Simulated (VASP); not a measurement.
**LaCoPO: structure and properties in VASP**

What structure and properties does PBE + D3(BJ) + U give LaCoPO, and how near are they to the measured ones? The steps: full relaxation (PBE + D3(BJ) + U), second relaxation, density, ELF and potential (PBE + D3(BJ) + U), band structure (PBE + D3(BJ) + U), density of states (PBE + D3(BJ) + U), zone-centre phonons (PBE + D3(BJ) + U), band structure (PBE + D3(BJ) + U), changed input and bands along the symmetry lines (PBE + D3(BJ) + U), changed input. The start is a computed cell from the Materials Project.

Method: PBE with D3(BJ), DFT+U (Co d 3 eV), spin-polarised from a ferromagnetic start; plane waves and PAW (La, Co, P, O), in VASP 6.6.1.

The experiments to compare with:

For LaCoPO, 1111-type tetragonal (loose powder from solid-state reaction), “Common effect of chemical and external pressures on the magnetic properties of RECoPO (RE = La, Pr)” (2012, arxiv:1212.5087) gives, by X-ray powder diffraction, Rietveld: lattice constant c 8.365 Å at 300 K [room temperature; the bracketed digit seems to be a further digit (8.3650), not an …]; moment of Co (ordered moment per Co) 0.3 ± 0.02 μB at 5 K [estimated from powder magnetization curves in applied field; weakly itinerant …].

This is a report of a sequence of runs, with most program output left out.

## (1) The structure

Before any relaxation, the start is as follows. Symmetry: P4/nmm, No. 129, tetragonal system. The conventional cell has a = 3.991 Å, b = 3.991 Å, c = 8.265 Å, α = 90.00°, β = 90.00°, γ = 90.00°. Nearest to La lie 4 O at 2.36 Å. Nearest to Co lie 4 P at 2.22 Å. Nearest to P lie 4 Co at 2.22 Å. Nearest to O lie 4 La at 2.36 Å. Farther neighbours and most contacts between anions are not listed.

## (2) Full relaxation (PBE + D3(BJ) + U)

The start need not lie at this functional's minimum. ISIF = 3 frees volume, shape and positions, and EDIFFG sets the threshold on forces and stress at which the search stops. PBE, the usual starting point, adds the gradient of the density. A dispersion term adds the long-range attraction that semilocal functionals lack. D3 with Becke-Johnson damping keeps a finite attraction at short range. A Hubbard U penalises fractional filling of the localised shell, which semilocal functionals favour.

INCAR reads:

```
SYSTEM = LaCoPO
PREC = Accurate
ENCUT = 520
EDIFF = 1E-06
NELM = 150
ISMEAR = 0
SIGMA = 0.05
LREAL = .FALSE.
ALGO = Normal
GGA = PE
IVDW = 12
NBANDS = 46
ISPIN = 2
MAGMOM = 0 0 2 2 0 0 0 0
LDAU = .TRUE.
LDAUTYPE = 2
LDAUL = -1 2 -1 -1
LDAUU = 0 3 0 0
LDAUJ = 0 0 0 0
LDAUPRINT = 1
LASPH = .TRUE.
LMAXMIX = 6
AMIX = 0.2
BMIX = 1E-04
AMIX_MAG = 0.8
BMIX_MAG = 1E-04
LORBIT = 11
LWAVE = .FALSE.
LCHARG = .FALSE.
KPAR = 4
IBRION = 2
NSW = 60
ISIF = 3
EDIFFG = -0.01
```

POSCAR reads:

```
LaCoPO
1.0
    3.9912560000      0.0000000000      0.0000000000
    0.0000000000      3.9912560000      0.0000000000
    0.0000000000      0.0000000000      8.2649260000
La Co P O
2 2 2 2
Direct
    0.0000000000      0.5000000000      0.8468680000
    0.5000000000      0.0000000000      0.1531320000
    0.5000000000      0.5000000000      0.5000000000
    0.0000000000      0.0000000000      0.5000000000
    0.5000000000      0.0000000000      0.6183690000
    0.0000000000      0.5000000000      0.3816310000
    0.0000000000      0.0000000000      0.0000000000
    0.5000000000      0.5000000000      0.0000000000
```

KPOINTS reads:

```
Automatic mesh
0
Gamma
5 5 3
0 0 0
```

The projector-augmented-wave data sets are La, Co, P and O (PBE family, release 64).

Run with:

```sh
$ mpirun -np 4 vasp_std
```

The job ended after 6.8 min (4 MPI ranks of Intel Xeon Platinum 8559C (Emerald Rapids), shared host; peak memory 1.5 GiB; 27 min of CPU time).

The magnetic state follows from one typed start and may not be the lowest. The k-mesh is coarse for a metal. The run keeps the 16 symmetry operations of its start, so it cannot find a distortion of lower symmetry.

The steps of the relaxation:

```
step  energy less that of the first step (eV)  largest force (eV/Å)  pressure (GPa)  volume (Å³)
   1                                   0.0000                0.1024           -3.74       131.66
   2                                  -0.0006                0.7173            4.06       124.47
   3                                  -0.0448                0.3375           -0.02       127.98
   4                                  -0.0552                0.1062            0.01       127.31
   5                                  -0.0568                0.0723            0.03       126.97
   6                                  -0.0568                0.0777            0.02       126.94
   7                                  -0.0581                0.0284           -0.01       126.90
   8                                  -0.0583                0.0160           -0.04       126.88
   9                                  -0.0583                0.0135           -0.03       126.88
  10                                  -0.0583                0.0112           -0.05       126.88
  11                                  -0.0582                0.0152           -0.05       126.89
  12                                  -0.0583                0.0107           -0.06       126.88
  13                                  -0.0583                0.0127            0.07       126.76
  14                                  -0.0583                0.0038            0.04       126.83
```

```
conventional cell, symmetrised  before  after  change
                         a (Å)   3.991  3.960  -0.8 %
                         b (Å)   3.991  3.960  -0.8 %
                         c (Å)   8.265  8.087  -2.2 %
              volume (Å³/atom)   16.46  15.85  -3.7 %
```

The atoms that moved most (Å, as changes of fractional coordinates times the final cell):

```csv
atom,dx,dy,dz,length
La2,0.000,0.000,0.019,0.019
La1,0.000,0.000,-0.019,0.019
P5,0.000,0.000,0.015,0.015
P6,0.000,0.000,-0.015,0.015
```

Final coordinates:

```cif
data_structure
_symmetry_space_group_name_H-M 'P 1'
_symmetry_Int_Tables_number 1
_cell_length_a 3.9602
_cell_length_b 3.9602
_cell_length_c 8.0870
_cell_angle_alpha 90.000
_cell_angle_beta 90.000
_cell_angle_gamma 90.000
_cell_volume 126.83
loop_
_atom_site_label
_atom_site_type_symbol
_atom_site_fract_x
_atom_site_fract_y
_atom_site_fract_z
_atom_site_occupancy
La1 La 0.00000 0.50000 0.84456 1
La2 La 0.50000 0.00000 0.15544 1
Co3 Co 0.50000 0.50000 0.50000 1
Co4 Co 0.00000 0.00000 0.50000 1
P5 P 0.50000 0.00000 0.62019 1
P6 P 0.00000 0.50000 0.37981 1
O7 O 0.00000 0.00000 0.00000 1
O8 O 0.50000 0.50000 0.00000 1
```

This step gave:

```
electrons                                         : 62
bands                                             : 46
irreducible k-points                              : 12
symmetry operations                               : 16
free energy (TOTEN)                               : -58.2047 eV
energy at zero smearing                           : -58.2042 eV
Fermi energy                                      : 8.776 eV
pressure                                          : 0.03550 GPa
moment of the cell, from the last line of the log : 1.36 μB
metallic                                          : yes
SCF cycles over all ionic steps                   : 132
```

Spin moment in the PAW sphere by atom:

```
atom  spin moment in the PAW sphere (μB)
 La1                              -0.003
 La2                              -0.003
 Co3                               0.740
 Co4                               0.740
  P5                              -0.001
  P6                              -0.001
  O7                              -0.003
  O8                              -0.003
```

It ends with a largest force of 0.004 eV/Å and a pressure of 0.04 GPa.

## (3) Second relaxation

The basis stayed that of the start cell while the cell moved. A rerun from the cell reached resets it; the error of the finite cutoff stays.

INCAR is that of step 2.

POSCAR reads:

```
LaCoPO
1.0
    3.9602040739      0.0000000000      0.0000000000
    0.0000000000      3.9602040739      0.0000000000
    0.0000000000      0.0000000000      8.0870311292
La Co P O
2 2 2 2
Direct
    0.0000000000      0.5000000000      0.8445631457
    0.5000000000      0.0000000000      0.1554368543
    0.5000000000      0.5000000000      0.5000000000
    0.0000000000      0.0000000000      0.5000000000
    0.5000000000      0.0000000000      0.6201900875
    0.0000000000      0.5000000000      0.3798099125
    0.0000000000      0.0000000000      0.0000000000
    0.5000000000      0.5000000000      0.0000000000
```

KPOINTS is that of step 2.

Run with:

```sh
$ mpirun -np 4 vasp_std
```

Run time: 52 s. Hardware: 4 MPI ranks; peak memory 1.4 GiB; 3.4 min of CPU time.

Little changed from the start: no atom moved by 0.005 Å and no cell edge by 0.1 %.

This step gave:

- free energy (TOTEN): -58.2023 eV
- energy at zero smearing: -58.2019 eV
- pressure: 0.01352 GPa
- moment of the cell, from the last line of the log: 1.360 μB
- SCF cycles over all ionic steps: 19

It ends with a largest force of 0.004 eV/Å and a pressure of 0.01 GPa. The volume moved by under 0.01 %: the run met its threshold at the first step.

## (4) Density, ELF and potential (PBE + D3(BJ) + U)

The relaxed cell gets a fresh self-consistent run, on a basis set for its own volume, to fix the density and to check the remaining stress.

INCAR, as its differences from that of step 3:

```diff
@@ -28,7 +28,5 @@
 LWAVE = .FALSE.
-LCHARG = .FALSE.
-KPAR = 4
-IBRION = 2
-NSW = 60
-ISIF = 3
-EDIFFG = -0.01
+LCHARG = .TRUE.
+ISIF = 2
+LELF = .TRUE.
+LVHAR = .TRUE.
```

POSCAR is that of step 3.

KPOINTS is that of step 3.

Run with:

```sh
$ mpirun -np 4 vasp_std
```

Elapsed: 46 s, on 4 MPI ranks; peak memory 0.77 GiB; 3 min of CPU time.

With spin, VASP writes an ELF for each channel.

This step gave:

- SCF cycles: 19
- bands: 48
- pressure: 0.003776 GPa

Valence electrons inside each PAW sphere by angular momentum. Sphere charges, by row:

| atom | s (e) | p (e) | d (e) | f (e) | tot (e) |
| --- | --- | --- | --- | --- | --- |
| La1 | 2.022 | 5.684 | 0.7 | 0.249 | 8.655 |
| La2 | 2.022 | 5.684 | 0.7 | 0.249 | 8.655 |
| Co3 | 0.458 | 0.542 | 7.606 | 0 | 8.607 |
| Co4 | 0.458 | 0.542 | 7.606 | 0 | 8.607 |
| P5 | 1.033 | 1.468 | 0 | 0 | 2.502 |
| P6 | 1.033 | 1.468 | 0 | 0 | 2.502 |
| O7 | 1.573 | 3.478 | 0 | 0 | 5.05 |
| O8 | 1.573 | 3.478 | 0 | 0 | 5.05 |

Spin density in the ac plane at fractional y = 0.000, with atoms of La and Co and P and O within 0.2 Å of it.

Ten even steps from '0' (-0.06 × 1e-1 e/Å³) to '9' (9.68 × 1e-1 e/Å³), each cell a mean:
```
00000000000000
00000000000000
00000000000000
00000000000000
00000000000000
00000000000000
00000000000000
00000000000000
00000000000000
00000000000000
42000000000013
97100000000038
74100000000025
11000000000001
00000000000000
00000000000000
00000000000000
00000000000000
00000000000000
00000000000000
00000000000000
00000000000000
00000000000000
00000000000000
```
Columns run along a (4.0 Å), rows up along c (8.1 Å). Atoms in or near the plane, at fractional coordinates: La at (0.50, 0.16), Co at (0.00, 0.50), P at (0.50, 0.62), O at (0.00, 0.00).

Electrostatic potential energy in the ac plane at fractional y = 0.000, with atoms of La and Co and P and O within 0.2 Å of it. With pseudopotentials it is smooth inside the atoms' cores, unlike the true potential.

Values in eV, 24 rows by 14 columns, each cell a mean:
```
-51 -42 -10   1   1   0  -1  -1  -1   0   1   0 -20 -46
-19 -10   0   2   3   2   2   2   2   2   3   2  -2 -13
  1   1   2   3   3   3   3   3   3   3   3   3   2   1
  2   2   2   2   3   3   3   3   3   3   3   2   2   2
  1   1   2   2   2   2   2   2   2   2   2   2   2   1
  2   2   2   2   1   0  -2  -2  -2   0   1   2   2   2
  2   2   2   1  -2  -9 -18 -22 -16  -6  -1   1   2   2
  2   2   1  -2 -10 -39 -65 -73 -60 -28  -7  -1   1   2
 -2  -2  -1  -4 -19 -61 -87 -93 -83 -47 -12  -3  -1  -2
-18 -13  -7  -6 -18 -57 -83 -90 -79 -43 -12  -5  -8 -15
-73 -54 -21  -8  -9 -26 -48 -56 -43 -18  -7 -10 -31 -60
-94 -82 -36 -10  -4  -6 -10 -13  -9  -5  -5 -14 -52 -88
-88 -70 -29  -8  -1   0   0  -1   0   0  -2 -11 -42 -77
-38 -26 -11  -3   1   2   2   2   2   2   0  -5 -15 -30
 -6  -4  -1   0   1   1   1   1   1   1   1   0  -2  -5
  1   1   1   1   0  -1  -2  -2  -2  -1   0   1   1   1
  2   2   1  -1  -3  -7  -9 -10  -9  -6  -2   0   1   2
  2   1  -1  -5 -11 -24 -36 -41 -33 -19  -9  -3   0   1
  1   0  -3 -10 -26 -57 -79 -85 -75 -46 -20  -7  -2   1
  1   0  -4 -14 -40 -81 -94 -95 -94 -68 -30 -10  -2   1
  1   0  -4 -13 -40 -81 -95 -95 -95 -69 -30 -10  -2   1
 -6  -3  -3  -8 -24 -54 -76 -84 -72 -43 -18  -6  -2  -4
-42 -30  -7  -4 -10 -22 -34 -38 -31 -17  -8  -4 -13 -35
-48 -50 -17  -1  -2  -6  -9 -10  -8  -5  -2  -3 -29 -51
```
Columns run along a (4.0 Å; values clipped at the 3rd and 97th percentile), rows up along c (8.1 Å). Atoms in or near the plane, at fractional coordinates: La at (0.50, 0.16), Co at (0.00, 0.50), P at (0.50, 0.62), O at (0.00, 0.00).

Valence density in the ac plane at fractional y = 0.000, with atoms of La and Co and P and O within 0.2 Å of it. It is the smooth field of the valence electrons, not physical close to the nuclei.

Ten steps, logarithmic in the rise over the least value, from '_' (-0.1 e/Å³) to '@' (8.6 e/Å³), each cell a mean:
```
@@%%**==--::::::::::--==##%%
##**==--::::::::::::--==++**
====--::::::::::::::::----==
--::::::::::::::::::::::::::
::::::::::::------::::::::::
::::::::------==------::::::
::::------==========----::::
--------==++==========------
------======--__--++====----
**++====++++--::==++====++++
%%%%**++==++====++++==++##%%
@@@@##++==============++%%@@
@@%%**==--------------++##@@
##**++----------------==++##
====----::::::::::::------==
------::::::::--::::::::----
::::::::----======----::::::
::::::--==++****++++==--::::
::::--==++**********++--::::
::::--==****++--++**++==--::
------==****++==++**++==----
++++====++**********++====++
%%##**====++++**++++====**##
@@%%**==----======--==++##@@
```
Columns run along a (4.0 Å), rows up along c (8.1 Å). Atoms in or near the plane, at fractional coordinates: La at (0.50, 0.16), Co at (0.00, 0.50), P at (0.50, 0.62), O at (0.00, 0.00).

In this run the pressure is 0.00 GPa, small enough to go on.

## (5) Band structure (PBE + D3(BJ) + U)

The mesh alone shows little of the dispersion and can miss band extrema, so KPOINTS_OPT adds a path through the symmetry points after the self-consistent cycle.

INCAR, as its differences from that of step 4:

```diff
@@ -11,5 +11,5 @@
 IVDW = 12
-NBANDS = 46
+NBANDS = 56
 ISPIN = 2
-MAGMOM = 0 0 2 2 0 0 0 0
+MAGMOM = -0.003 -0.003 0.739 0.739 -0.001 -0.001 -0.003 -0.003
 LDAU = .TRUE.
@@ -28,5 +28,3 @@
 LWAVE = .FALSE.
-LCHARG = .TRUE.
-ISIF = 2
-LELF = .TRUE.
-LVHAR = .TRUE.
+LCHARG = .FALSE.
+KPAR = 4
```

POSCAR is that of step 4.

KPOINTS is that of step 4.

KPOINTS_OPT reads:

```
Line mode
12
Line-mode
Reciprocal
  0.00000000   0.00000000   0.00000000 GAMMA
  0.00000000   0.50000000   0.00000000 X

  0.00000000   0.50000000   0.00000000 X
  0.50000000   0.50000000   0.00000000 M

  0.50000000   0.50000000   0.00000000 M
  0.00000000   0.00000000   0.00000000 GAMMA

  0.00000000   0.00000000   0.00000000 GAMMA
  0.00000000   0.00000000   0.50000000 Z

  0.00000000   0.00000000   0.50000000 Z
  0.00000000   0.50000000   0.50000000 R

  0.00000000   0.50000000   0.50000000 R
  0.50000000   0.50000000   0.50000000 A

  0.50000000   0.50000000   0.50000000 A
  0.00000000   0.00000000   0.50000000 Z

  0.00000000   0.50000000   0.00000000 X
  0.00000000   0.50000000   0.50000000 R

  0.50000000   0.50000000   0.00000000 M
  0.50000000   0.50000000   0.50000000 A
```

Run with:

```sh
$ mpirun -np 4 vasp_std
```

Wall time 4.4 min (4 MPI ranks); peak memory 1.9 GiB; 18 min of CPU time.

Spin-orbit coupling is off here; with elements this heavy it splits and shifts levels by tenths of an eV or more.

This step gave:

| Item | Value |
| --- | --- |
| SCF cycles | 20 |
| bands | 56 |
| Fermi energy | 8.777 eV |
| pressure | 0.005557 GPa |

Spin up. The electronic bands at the labelled points (eV, zero at the Fermi level; # counts the bands kept):

```csv
point,#16,#17,#18,#19,#20,#21,#22,#23
Γ,-1.92,-1.19,-1.19,-0.84,1.68,1.81,2.15,2.15
0.45 of the way,-2.12,-1.73,-0.84,-0.72,0.84,1.59,1.62,2.19
X,-2.44,-1.52,-1.52,0.42,0.42,0.84,0.84,2.56
0.55 of the way,-2.17,-1.76,-1.76,-0.92,-0.92,-0.11,-0.11,2.97
M,-1.87,-1.73,-1.73,-1.46,-1.46,-1.24,-1.24,2.98
0.45 of the way,-2.07,-1.98,-1.34,-1.14,-0.01,0.07,0.57,2.95
Γ,-1.92,-1.19,-1.19,-0.84,1.68,1.81,2.15,2.15
0.55 of the way,-1.92,-1.18,-1.18,-0.71,1.58,1.66,2.06,2.06
Z,-1.92,-1.18,-1.18,-0.59,1.39,1.64,2.01,2.01
0.55 of the way,-2.15,-1.78,-0.96,-0.48,0.83,1.38,1.74,2.32
R,-2.40,-1.55,-1.55,0.53,0.53,0.97,0.97,2.63
0.55 of the way,-2.18,-1.67,-1.67,-0.94,-0.94,-0.29,-0.29,3.02
A,-1.86,-1.78,-1.78,-1.46,-1.46,-1.29,-1.29,3.03
0.55 of the way,-2.01,-1.87,-1.31,-0.98,0.41,0.51,1.05,2.74
Z,-1.92,-1.18,-1.18,-0.59,1.39,1.64,2.01,2.01
jump to X,-2.44,-1.52,-1.52,0.42,0.42,0.84,0.84,2.56
0.45 of the way,-2.42,-1.53,-1.53,0.47,0.47,0.90,0.90,2.59
R,-2.40,-1.55,-1.55,0.53,0.53,0.97,0.97,2.63
jump to M,-1.87,-1.73,-1.73,-1.46,-1.46,-1.24,-1.24,2.98
0.45 of the way,-1.86,-1.75,-1.75,-1.46,-1.46,-1.26,-1.26,3.00
A,-1.86,-1.78,-1.78,-1.46,-1.46,-1.29,-1.29,3.03
```

Of the projections kept (La, Co, P, O), the largest for each band there; the rest of the weight can lie on other orbitals:

| point | #16 | #17 | #18 | #19 | #20 | #21 | #22 | #23 |
| --- | --- | --- | --- | --- | --- | --- | --- | --- |
| Γ | Co 1.00 | Co 0.91 | Co 0.91 | Co 0.81 | La 0.56 | La 0.50 | Co 0.56 | Co 0.56 |
| X | Co 0.89 | Co 0.88 | Co 0.88 | Co 0.67 | Co 0.67 | Co 0.58 | Co 0.58 | La 0.75 |
| M | Co 1.00 | Co 0.60 | Co 0.60 | Co 0.96 | Co 0.96 | Co 0.69 | Co 0.69 | La 0.98 |
| Γ | Co 1.00 | Co 0.91 | Co 0.91 | Co 0.81 | La 0.56 | La 0.50 | Co 0.56 | Co 0.56 |
| Z | Co 1.00 | Co 0.88 | Co 0.88 | Co 0.67 | La 0.52 | La 0.86 | Co 0.53 | Co 0.53 |
| R | Co 0.87 | Co 0.87 | Co 0.87 | Co 0.66 | Co 0.66 | Co 0.57 | Co 0.57 | La 0.79 |

Spin down. The electronic bands at the labelled points (eV, zero at the Fermi level; # counts the bands kept):

```
          point    #15    #16    #17    #18    #19    #20   #21   #22
              Γ  -1.31  -0.72  -0.72  -0.26   1.17   1.79  1.90  2.24
0.45 of the way  -1.42  -1.09  -0.89  -0.30   1.09   1.28  1.66  2.06
              X  -1.40  -1.40  -0.97  -0.97   1.09   1.09  1.49  1.49
0.55 of the way  -1.61  -1.61  -1.17  -1.17   0.01   0.01  1.09  1.09
              M  -1.44  -1.44  -1.26  -1.26  -1.10  -1.10  1.04  1.04
0.45 of the way  -1.62  -1.40  -1.24  -0.62   0.31   0.66  1.12  1.13
              Γ  -1.31  -0.72  -0.72  -0.26   1.17   1.79  1.90  2.24
0.55 of the way  -1.23  -0.72  -0.72  -0.18   1.17   1.57  1.74  2.29
              Z  -1.17  -0.73  -0.73  -0.11   1.17   1.40  1.62  2.27
0.55 of the way  -1.46  -1.13  -0.96  -0.46   1.07   1.36  1.85  1.86
              R  -1.39  -1.39  -1.01  -1.01   1.22   1.22  1.55  1.55
0.55 of the way  -1.61  -1.61  -1.10  -1.10  -0.14  -0.14  1.08  1.08
              A  -1.57  -1.57  -1.26  -1.26  -1.14  -1.14  1.04  1.04
0.55 of the way  -1.41  -1.38  -1.16  -0.46   0.62   1.12  1.16  1.36
              Z  -1.17  -0.73  -0.73  -0.11   1.17   1.40  1.62  2.27
      jump to X  -1.40  -1.40  -0.97  -0.97   1.09   1.09  1.49  1.49
0.45 of the way  -1.39  -1.39  -0.98  -0.98   1.14   1.14  1.51  1.51
              R  -1.39  -1.39  -1.01  -1.01   1.22   1.22  1.55  1.55
      jump to M  -1.44  -1.44  -1.26  -1.26  -1.10  -1.10  1.04  1.04
0.45 of the way  -1.49  -1.49  -1.26  -1.26  -1.12  -1.12  1.04  1.04
              A  -1.57  -1.57  -1.26  -1.26  -1.14  -1.14  1.04  1.04
```

Of the projections kept (La, Co, P, O), the largest for each band there; the rest of the weight can lie on other orbitals:

```
point      #15      #16      #17      #18      #19      #20      #21      #22
    Γ  Co 0.95  Co 0.94  Co 0.94  Co 0.84  Co 1.00  La 0.51  La 0.52  La 0.86
    X  Co 0.97  Co 0.97  Co 0.90  Co 0.90  Co 0.60  Co 0.60  Co 0.70  Co 0.70
    M  Co 0.66  Co 0.66  Co 1.00  Co 1.00  Co 0.74  Co 0.74  Co 0.96  Co 0.96
    Γ  Co 0.95  Co 0.94  Co 0.94  Co 0.84  Co 1.00  La 0.51  La 0.52  La 0.86
    Z  Co 0.95  Co 0.93  Co 0.93  Co 0.74  Co 1.00  La 0.57  La 0.86  Co 0.53
    R  Co 0.96  Co 0.96  Co 0.90  Co 0.90  Co 0.59  Co 0.59  Co 0.69  Co 0.69
```

There is no gap at this level.

[end of part 1 of 2]

[Lines on the potential files, build, host, timing and source positions are cut from VASP's logs without a mark.]

[Logs are printed without paths, hosts, clocks, repeated set-up lines and the standing remarks that a program may print on its own settings, such as how far it seeks lower states.]

[Hosts, paths, dates, database ids (printed as entryN), source tags and the programs' standing remarks are cut or masked in the printed files.]

[A measured line is paired with the nearest computed mode of its activity, which favours agreement.]

[In band tables of VASP the shares of atoms and orbitals are scaled to a sum of 1 inside the atoms' spheres.]
